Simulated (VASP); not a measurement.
# Lattice of TlBi2 across functionals and dispersion corrections, part 2 of 3

Wanted: equilibrium cells of TlBi2 at many levels, with their cost. LASPH is on for some levels and off for others; the table marks which. The start is a computed cell from the Materials Project.

VASP 6.6.1, plane waves and PAW; the level of theory is named at each step.

Still holding for the runs below: This run has no spin polarisation. Its electron count is odd, so without a moment it is a metal by construction. The k-mesh is coarse for a metal.

So far. Step 2 (Relaxation with LDA): It ends with forces that vanish by symmetry and a pressure of -0.03 GPa. The conventional cell has a = 5.624 and c = 3.256 Å.

## Step 3: Relaxation with PBEsol

This step: PBEsol; plane waves and PAW (Tl_d, Bi_d) (VASP 6.6.1).

PBEsol restores the gradient expansion of exchange and is tuned for the cells of solids.

INCAR

```
SYSTEM = TlBi2
PREC = Accurate
ENCUT = 520
EDIFF = 1E-06
NELM = 100
ISMEAR = -1
SIGMA = 0.05
LREAL = .FALSE.
ALGO = Normal
GGA = PS
NBANDS = 27
LORBIT = 11
LWAVE = .FALSE.
LCHARG = .FALSE.
KPAR = 4
IBRION = 2
NSW = 60
ISIF = 3
EDIFFG = -0.01
```

POSCAR

```
TlBi2
1.0
    5.7086645028      0.0000000000      0.0000000000
   -2.8543322514      4.9438484811      0.0000000000
    0.0000000000      0.0000000000      3.3937555800
Tl Bi
1 2
Direct
    0.0000000000      0.0000000000      0.0000000000
    0.6666666700      0.3333333300      0.5000000000
    0.3333333300      0.6666666700      0.5000000000
```

KPOINTS

```
Automatic mesh
0
Gamma
5 5 7
0 0 0
```

Potentials, in the order of the species: Tl_d and Bi_d (PBE family, release 64).

Run with:

```bash
$ mpirun -np 4 vasp_std
```

The program printed:

```text
[banner, memory and clock lines left out]
running    4 mpi-ranks, on    1 nodes
 distrk:  each k-point on    1 cores,    4 groups
 distr:  one band on    1 cores,    1 groups

 POSCAR found type information on POSCAR TlBi
 POSCAR found :  2 types and       3 ions
 [... a notice as in an earlier step ...]

 LDA part: xc-table for (Slater+PW92), standard interpolation
 POSCAR, INCAR and KPOINTS ok, starting setup
 FFT: planning ... GRIDC
 FFT: planning ... GRID_SOFT
 FFT: planning ... GRID
 WAVECAR not read
 entering main loop
       N       E                     dE             d eps       ncg     rms          rms(c)
DAV:   1     0.417198631183E+03    0.41720E+03   -0.22502E+04  1080   0.178E+03
DAV:   2     0.245949867466E+02   -0.39260E+03   -0.38596E+03  1088   0.477E+02
DAV:   3    -0.100344050132E+02   -0.34629E+02   -0.34047E+02  1246   0.155E+02
DAV:   4    -0.113303680837E+02   -0.12960E+01   -0.12718E+01  1206   0.298E+01
DAV:   5    -0.113928683212E+02   -0.62500E-01   -0.62495E-01  1449   0.635E+00    0.204E+00
DAV:   6    -0.113618008401E+02    0.31067E-01   -0.76916E-02  1211   0.248E+00    0.141E+00
DAV:   7    -0.113553624553E+02    0.64384E-02   -0.34229E-02  1197   0.171E+00    0.485E-01
DAV:   8    -0.113550365243E+02    0.32593E-03   -0.29144E-03  1208   0.474E-01    0.325E-02
DAV:   9    -0.113550412180E+02   -0.46937E-05   -0.13601E-04  1426   0.758E-02    0.141E-02
DAV:  10    -0.113550423633E+02   -0.11453E-05   -0.19366E-05  1288   0.491E-02    0.315E-03
DAV:  11    -0.113550419506E+02    0.41279E-06   -0.12477E-06   599   0.125E-02
   1 F= -.11355042E+02 E0= -.11347238E+02  d E =-.113550E+02
 curvature:   0.00 expect dE= 0.000E+00 dE for cont linesearch  0.000E+00
 trial: gam= 0.00000 g(F)=  0.205E-42 g(S)=  0.837E-01 ort = 0.000E+00 (trialstep = 0.100E+01)
 search vector abs. value=  0.837E-01
 bond charge predicted
       N       E                     dE             d eps       ncg     rms          rms(c)
DAV:   1    -0.132421926136E+02   -0.18872E+01   -0.46607E+01  1219   0.757E+01    0.720E+00
DAV:   2    -0.116578380792E+02    0.15844E+01   -0.36501E+00  1212   0.216E+01    0.278E+00
DAV:   3    -0.113912570757E+02    0.26658E+00   -0.10568E+00  1324   0.117E+01    0.104E+00
DAV:   4    -0.113904259768E+02    0.83110E-03   -0.59218E-02  1172   0.150E+00    0.295E-01
DAV:   5    -0.113914760166E+02   -0.10500E-02   -0.66572E-03  1408   0.657E-01    0.158E-01
DAV:   6    -0.113917501817E+02   -0.27417E-03   -0.52392E-04  1204   0.198E-01    0.195E-02
DAV:   7    -0.113917453586E+02    0.48231E-05   -0.30429E-05  1441   0.567E-02    0.882E-03
DAV:   8    -0.113917439077E+02    0.14509E-05   -0.92396E-06  1207   0.326E-02    0.302E-03
DAV:   9    -0.113917442858E+02   -0.37815E-06   -0.49594E-07   561   0.843E-03
   2 F= -.11391744E+02 E0= -.11384776E+02  d E =-.367023E-01
[...]
3 F= -.11392832E+02 E0= -.11385758E+02  d E =-.377900E-01
[...]
4 F= -.11394627E+02 E0= -.11387706E+02  d E =-.179549E-02
[...]
5 F= -.11394630E+02 E0= -.11387703E+02  d E =-.179780E-02
[...]
6 F= -.11394629E+02 E0= -.11387699E+02  d E =-.179676E-02
 curvature:  -0.48 expect dE=-0.227E-04 dE for cont linesearch -0.470E-06
 ZBRENT: accuracy reached
 trial: gam=-0.02313 g(F)=  0.231E-43 g(S)=  0.476E-04 ort = 0.621E-04 (trialstep = 0.961E+00)
 search vector abs. value=  0.468E-04
 bond charge predicted
       N       E                     dE             d eps       ncg     rms          rms(c)
DAV:   1    -0.113956409545E+02   -0.10124E-02   -0.26105E-02  1170   0.194E+00    0.167E-01
DAV:   2    -0.113948020052E+02    0.83895E-03   -0.17429E-03  1156   0.492E-01    0.654E-02
DAV:   3    -0.113946502290E+02    0.15178E-03   -0.61616E-04  1237   0.284E-01    0.271E-02
DAV:   4    -0.113946469302E+02    0.32988E-05   -0.40248E-05  1150   0.388E-02    0.389E-03
DAV:   5    -0.113946466284E+02    0.30179E-06   -0.88423E-06  1191   0.287E-02
   7 F= -.11394647E+02 E0= -.11387701E+02  d E =-.178765E-04
 trial-energy change:   -0.000018  1 .order   -0.000018   -0.000044    0.000009
 step:   0.7994(harm=  0.7994)  dis= 0.00000  next Energy=   -11.394647 (dE=-0.184E-04)
 reached required accuracy - stopping structural energy minimisation
```

It took 57 s on 4 MPI ranks of AMD EPYC 7R43, shared host; peak memory 0.86 GiB; 3.7 min of CPU time.

OUTCAR, selected parts (step 3):

```text
The static configuration has the point symmetry D_6h.

 Found     20 irreducible k-points:

   NELECT =      43.0000    total number of electrons

 E-fermi :   7.1039

 k-point     1 :       0.0000    0.0000    0.0000
  band No.  band energies     occupation
    ...
     18       1.1487      2.00000
     19       3.9567      2.00000
     20       3.9567      2.00000
     21       5.2117      2.00000
     22       5.2117      2.00000
     23      10.0032      0.00000
     24      13.2485      0.00000
     25      13.8934      0.00000
     26      13.8934      0.00000
     27      14.3548      0.00000

 k-point     2 :       0.2000    0.0000    0.0000
  band No.  band energies     occupation
    ...
     18       0.6470      2.00000
     19       3.2610      2.00000
     20       4.1071      2.00000
     21       6.3821      2.00000
     22       6.9369      1.93156
     23      10.2542      0.00000
     24      11.6449      0.00000
     25      12.8707      0.00000
     26      13.0143      0.00000
     27      14.5230      0.00000

  Total        0.0024393      0.0024393     -0.0162333      0.0000000      0.0000000     -0.0000000
  in kB        0.0427135      0.0427135     -0.2842522      0.0000000      0.0000000     -0.0000000
  external PRESSURE =      -0.0662751 kB  Pullay stress =       0.0000000 kB

  energy-cutoff  :      520.00
  volume of cell :       91.50
      direct lattice vectors                 reciprocal lattice vectors
     5.669719717 -0.000000000 -0.000000000     0.176375562  0.101830478 -0.000000000
    -2.834859858  4.910121307  0.000000000     0.000000000  0.203660956 -0.000000000
     0.000000000 -0.000000000  3.286695203     0.000000000 -0.000000000  0.304256993

 POSITION                                       TOTAL-FORCE (eV/Angst)
 -----------------------------------------------------------------------------------
      0.00000      0.00000      0.00000        -0.000000     -0.000000     -0.000000
      2.83486      1.63671      1.64335         0.000000      0.000000     -0.000000
     -0.00000      3.27341      1.64335        -0.000000     -0.000000      0.000000
 -----------------------------------------------------------------------------------
    total drift:                                0.000000     -0.000000     -0.000000

  FREE ENERGIE OF THE ION-ELECTRON SYSTEM (eV)
  ---------------------------------------------------
  free  energy   TOTEN  =       -11.3946466284 eV

  energy  without entropy=      -11.3807558538  energy(sigma->0) =      -11.38770124

 total charge
# of ion       s       p       d       tot
------------------------------------------
    1        1.213   0.338   9.644  11.195
    2        1.541   1.308   9.916  12.764
    3        1.541   1.308   9.916  12.764
--------------------------------------------------
tot          4.294   2.953  29.476  36.724

[... 8 parts as in an earlier step ...]

[... 5 further parts left out ...]
```

CONTCAR:

```
TlBi2
   1.00000000000000
     5.6697197166518727   -0.0000000000000000   -0.0000000000000000
    -2.8348598583259363    4.9101213069509209    0.0000000000000000
     0.0000000000000000   -0.0000000000000000    3.2866952029275769
  Tl              Bi
     1     2
Direct
     0.0000000000000000    0.0000000000000000    0.0000000000000000
     0.6666666699999979    0.3333333300000021    0.5000000000000000
     0.3333333300000021    0.6666666699999979    0.5000000000000000
```

The PAW data sets were made with PBE, which is usual practice but a small mismatch for other functionals.

Relaxation path:

```
step  energy less that of the first step (eV)  largest force (eV/Å)  pressure (GPa)  volume (Å³)
   1                                   0.0000                0.0000           -1.99        95.78
   2                                  -0.0367                0.0000            0.64        90.37
   3                                  -0.0378                0.0000            0.20        91.11
   4                                  -0.0396                0.0000            0.05        91.39
   5                                  -0.0396                0.0000            0.05        91.38
   6                                  -0.0396                0.0000            0.05        91.37
   7                                  -0.0396                0.0000           -0.01        91.50
```

```
conventional cell, symmetrised  before  after  change
                         a (Å)   5.709  5.670  -0.7 %
                         b (Å)   5.709  5.670  -0.7 %
                         c (Å)   3.394  3.287  -3.2 %
              volume (Å³/atom)   31.93  30.50  -4.5 %
```

The relaxed structure:

```cif
data_structure
_symmetry_space_group_name_H-M 'P 1'
_symmetry_Int_Tables_number 1
_cell_length_a 5.6697
_cell_length_b 5.6697
_cell_length_c 3.2867
_cell_angle_alpha 90.000
_cell_angle_beta 90.000
_cell_angle_gamma 120.000
_cell_volume 91.50
loop_
_atom_site_label
_atom_site_type_symbol
_atom_site_fract_x
_atom_site_fract_y
_atom_site_fract_z
_atom_site_occupancy
Tl1 Tl 0.00000 0.00000 0.00000 1
Bi2 Bi 0.66667 0.33333 0.50000 1
Bi3 Bi 0.33333 0.66667 0.50000 1
```

This step gave:

- free energy (TOTEN): -11.39 eV
- energy at zero smearing: -11.39 eV
- Fermi energy: 7.104 eV
- pressure: -0.006628 GPa
- SCF cycles over all ionic steps: 47

It ends at 30.50 Å³/atom, -4.5 % from the start, with -0.01 GPa left. The conventional cell has a = 5.670 and c = 3.287 Å.

## Step 4: Relaxation with r2SCAN

This step: r2SCAN; plane waves and PAW (Tl_d, Bi_d) (VASP 6.6.1).

r2SCAN adds the kinetic-energy density, costs more than a GGA and is run with LASPH.

INCAR, as its differences from that of step 3:

```diff
@@ -9,3 +9,4 @@
 ALGO = Normal
-GGA = PS
+METAGGA = R2SCAN
+LASPH = .TRUE.
 NBANDS = 27
```

POSCAR is that of step 3.

KPOINTS is that of step 3.

Run with:

```bash
$ mpirun -np 4 vasp_std
```

The program printed:

```text
[banner, memory and clock lines left out]
running    4 mpi-ranks, on    1 nodes
[...]
[... a notice as in an earlier step ...]

 LDA part: xc-table for (None), standard interpolation
 POSCAR, INCAR and KPOINTS ok, starting setup
[...]
entering main loop
       N       E                     dE             d eps       ncg     rms          rms(c)
DAV:   1     0.261736746651E+03    0.26174E+03   -0.23022E+04  1080   0.182E+03
DAV:   2    -0.143435274482E+03   -0.40517E+03   -0.39844E+03  1091   0.489E+02
DAV:   3    -0.179366632101E+03   -0.35931E+02   -0.35373E+02  1254   0.160E+02
DAV:   4    -0.180752110173E+03   -0.13855E+01   -0.13551E+01  1267   0.311E+01
[...]
DAV:  11    -0.170167492823E+03   -0.49804E-04   -0.14642E-04  1405   0.105E-01    0.445E-02
DAV:  12    -0.170167478032E+03    0.14791E-04   -0.68967E-05  1175   0.808E-02    0.624E-03
DAV:  13    -0.170167478703E+03   -0.67097E-06   -0.54050E-06  1103   0.212E-02
   1 F= -.17016748E+03 E0= -.17015884E+03  d E =-.170167E+03
[... from here on, the cycles between the ionic steps are left out ...]
   2 F= -.17018089E+03 E0= -.17017269E+03  d E =-.134099E-01
   3 F= -.17018138E+03 E0= -.17017330E+03  d E =-.138998E-01
   4 F= -.17018138E+03 E0= -.17017332E+03  d E =-.138994E-01
   5 F= -.17018142E+03 E0= -.17017344E+03  d E =-.466759E-04
 trial-energy change:   -0.000047  1 .order   -0.000060   -0.000150    0.000031
 step:   0.7834(harm=  0.8678)  dis= 0.00000  next Energy=  -170.181429 (dE=-0.508E-04)
 reached required accuracy - stopping structural energy minimisation
```

The job ended after 3.1 min (4 MPI ranks; peak memory 0.89 GiB; 12 min of CPU time).

Parts of OUTCAR (step 4):

```text
  Total       -0.0006292     -0.0006292      0.0296231      0.0000000     -0.0000000      0.0000000
  in kB       -0.0105420     -0.0105420      0.4963287      0.0000000     -0.0000000      0.0000000
  external PRESSURE =       0.1584149 kB  Pullay stress =       0.0000000 kB

 POSITION                                       TOTAL-FORCE (eV/Angst)
 -----------------------------------------------------------------------------------
      0.00000     -0.00000     -0.00000        -0.000000     -0.000000      0.000000
      2.87966      1.66257      1.66444        -0.000000     -0.000000      0.000000
     -0.00000      3.32515      1.66444         0.000000      0.000000     -0.000000
 -----------------------------------------------------------------------------------
    total drift:                                0.000000     -0.000000     -0.000000

  FREE ENERGIE OF THE ION-ELECTRON SYSTEM (eV)
  ---------------------------------------------------
  free  energy   TOTEN  =      -170.1814248013 eV

  energy  without entropy=     -170.1654464273  energy(sigma->0) =     -170.17343561

[... 2 parts as in an earlier step ...]

[... 2 further parts left out ...]
[key lines of the parts left out:]
E-fermi :   6.7699
```

The steps of the relaxation:

```
step  energy less that of the first step (eV)  largest force (eV/Å)  pressure (GPa)  volume (Å³)
   1                                   0.0000                0.0000            0.04        95.78
   2                                  -0.0134                0.0000           -0.08        95.87
   3                                  -0.0139                0.0000           -0.08        95.89
   4                                  -0.0139                0.0000           -0.09        95.89
   5                                  -0.0139                0.0000            0.02        95.63
```

```
conventional cell, symmetrised  before  after  change
                         a (Å)   5.709  5.759  +0.9 %
                         b (Å)   5.709  5.759  +0.9 %
                         c (Å)   3.394  3.329  -1.9 %
              volume (Å³/atom)   31.93  31.88  -0.2 %
```

Final coordinates:

```xyz
3
Lattice="5.7593 0.0000 0.0000 -2.8797 4.9877 0.0000 0.0000 0.0000 3.3289" Properties=species:S:1:pos:R:3 pbc="T T T"
Tl    0.0000    0.0000    0.0000
Bi    2.8797    1.6626    1.6644
Bi    0.0000    3.3251    1.6644
```

It ends at 31.88 Å³/atom, -0.2 % from the start, with 0.02 GPa left. The conventional cell has a = 5.759 and c = 3.329 Å.

## Step 5: Relaxation with r2SCAN + rVV10

This step: r2SCAN with rVV10; plane waves and PAW (Tl_d, Bi_d) (VASP 6.6.1).

LUSE_VDW switches on a nonlocal correlation term for dispersion.

INCAR, as its differences from that of step 4:

```diff
@@ -10,2 +10,6 @@
 METAGGA = R2SCAN
+LUSE_VDW = .TRUE.
+IVDW_NL = 2
+BPARAM = 11.95
+CPARAM = 0.0093
 LASPH = .TRUE.
```

POSCAR is that of step 4.

KPOINTS is that of step 4.

Run with:

```bash
$ mpirun -np 4 vasp_std
```

The program printed:

```text
[banner, memory and clock lines left out]
running    4 mpi-ranks, on    1 nodes
[...]
|                                                                             |
|               ----> ADVICE to this user running VASP <----                  |
|                                                                             |
|     You have switched on vdW-DFT.                                           |
|     This routine was written and supplied by Jiri Klimes. We recommend      |
|     that you carefully read and cite the following publications:            |
|       J. Klimes, D.R. Bowler, A. Michelides                                 |
|          J. Phys.: Cond Matt. 22 022201 (2010)                              |
|       J. Klimes, D.R. Bowler, A. Michelides                                 |
|          Phys. Rev. B. 83, 195131 (2011)                                    |
|     and references therein.                                                 |
|                                                                             |

[...]
DAV:  12    -0.169035582953E+03    0.13518E-04   -0.64753E-05  1178   0.785E-02    0.551E-03
Total rVV10 correction in eV:      1.1311654    47.0465806
Total rVV10 correction in eV:      1.1311654    47.0465806
Total rVV10 correction in eV:      1.1311654    47.0465806
Total rVV10 correction in eV:      1.1311654    47.0465806
DAV:  13    -0.169035583569E+03   -0.61648E-06   -0.45686E-06  1019   0.197E-02
Total rVV10 correction in eV:      1.1311659    47.0465806
Total rVV10 correction in eV:      1.1311659    47.0465806
Total rVV10 correction in eV:      1.1311659    47.0465806
Total rVV10 correction in eV:      1.1311659    47.0465806
Total rVV10 correction in eV:      1.1311657    47.0465806
Total rVV10 correction in eV:      1.1311657    47.0465806
Total rVV10 correction in eV:      1.1311657    47.0465806
Total rVV10 correction in eV:      1.1311657    47.0465806
   1 F= -.16903558E+03 E0= -.16902707E+03  d E =-.169036E+03
[... from here on, the cycles between the ionic steps are left out ...]
   2 F= -.16905457E+03 E0= -.16904708E+03  d E =-.189908E-01
   3 F= -.16905460E+03 E0= -.16904714E+03  d E =-.190187E-01
   4 F= -.16905531E+03 E0= -.16904785E+03  d E =-.706375E-03
   5 F= -.16905534E+03 E0= -.16904788E+03  d E =-.735760E-03
[...]
reached required accuracy - stopping structural energy minimisation
```

It took 6.5 min on 4 MPI ranks; peak memory 1.6 GiB.

OUTCAR, selected parts (step 5):

```text
  Total       -0.0035201     -0.0035201      0.0147393      0.0000000     -0.0000000     -0.0000000
  in kB       -0.0601142     -0.0601142      0.2517097      0.0000000     -0.0000000     -0.0000000
  external PRESSURE =       0.0438271 kB  Pullay stress =       0.0000000 kB

 POSITION                                       TOTAL-FORCE (eV/Angst)
 -----------------------------------------------------------------------------------
     -0.00000     -0.00000      0.00000        -0.000000     -0.000000      0.000000
      2.86126      1.65195      1.65407        -0.000000      0.000000      0.000000
     -0.00000      3.30389      1.65407         0.000000     -0.000000     -0.000000
 -----------------------------------------------------------------------------------
    total drift:                                0.000000     -0.000000     -0.000000

  FREE ENERGIE OF THE ION-ELECTRON SYSTEM (eV)
  ---------------------------------------------------
  free  energy   TOTEN  =      -169.0553380618 eV

  energy  without entropy=     -169.0404226447  energy(sigma->0) =     -169.04788035

[... 2 parts as in an earlier step ...]

[... 2 further parts left out ...]
[key lines of the parts left out:]
E-fermi :   6.9547
```

Step by step:

```
step  energy less that of the first step (eV)  largest force (eV/Å)  pressure (GPa)  volume (Å³)
   1                                   0.0000                0.0000           -0.85        95.78
   2                                  -0.0190                0.0000            0.23        93.43
   3                                  -0.0190                0.0000            0.24        93.35
   4                                  -0.0197                0.0000           -0.03        93.91
   5                                  -0.0198                0.0000            0.00        93.82
```

```
conventional cell, symmetrised  before  after  change
                         a (Å)   5.709  5.723  +0.2 %
                         b (Å)   5.709  5.723  +0.2 %
                         c (Å)   3.394  3.308  -2.5 %
              volume (Å³/atom)   31.93  31.27  -2.0 %
```

Final coordinates:

```
Tl Bi
1.0
     5.72251    0.00000    0.00000
    -2.86126    4.95584    0.00000
     0.00000    0.00000    3.30814
Tl Bi
1 2
Cartesian
  0.0000 0.0000 0.0000
  2.8613 1.6519 1.6541
  0.0000 3.3039 1.6541
```

It ends at 31.27 Å³/atom, -2.0 % from the start, with 0.00 GPa left. The conventional cell has a = 5.723 and c = 3.308 Å. Against plain r2SCAN, the dispersion term moves a by -0.6 % and c by -0.6 %.

[end of part 2 of 3]

[Lines on the potential files, build, host, timing and source positions are cut from VASP's logs without a mark.]

[Logs are printed without paths, hosts, clocks, repeated set-up lines and the standing remarks that a program may print on its own settings, such as how far it seeks lower states.]

[Hosts, paths, dates, database ids (printed as entryN), source tags and the programs' standing remarks are cut or masked in the printed files.]

[A measured line is paired with the nearest computed mode of its activity, which favours agreement.]

[In band tables of VASP the shares of atoms and orbitals are scaled to a sum of 1 inside the atoms' spheres.]
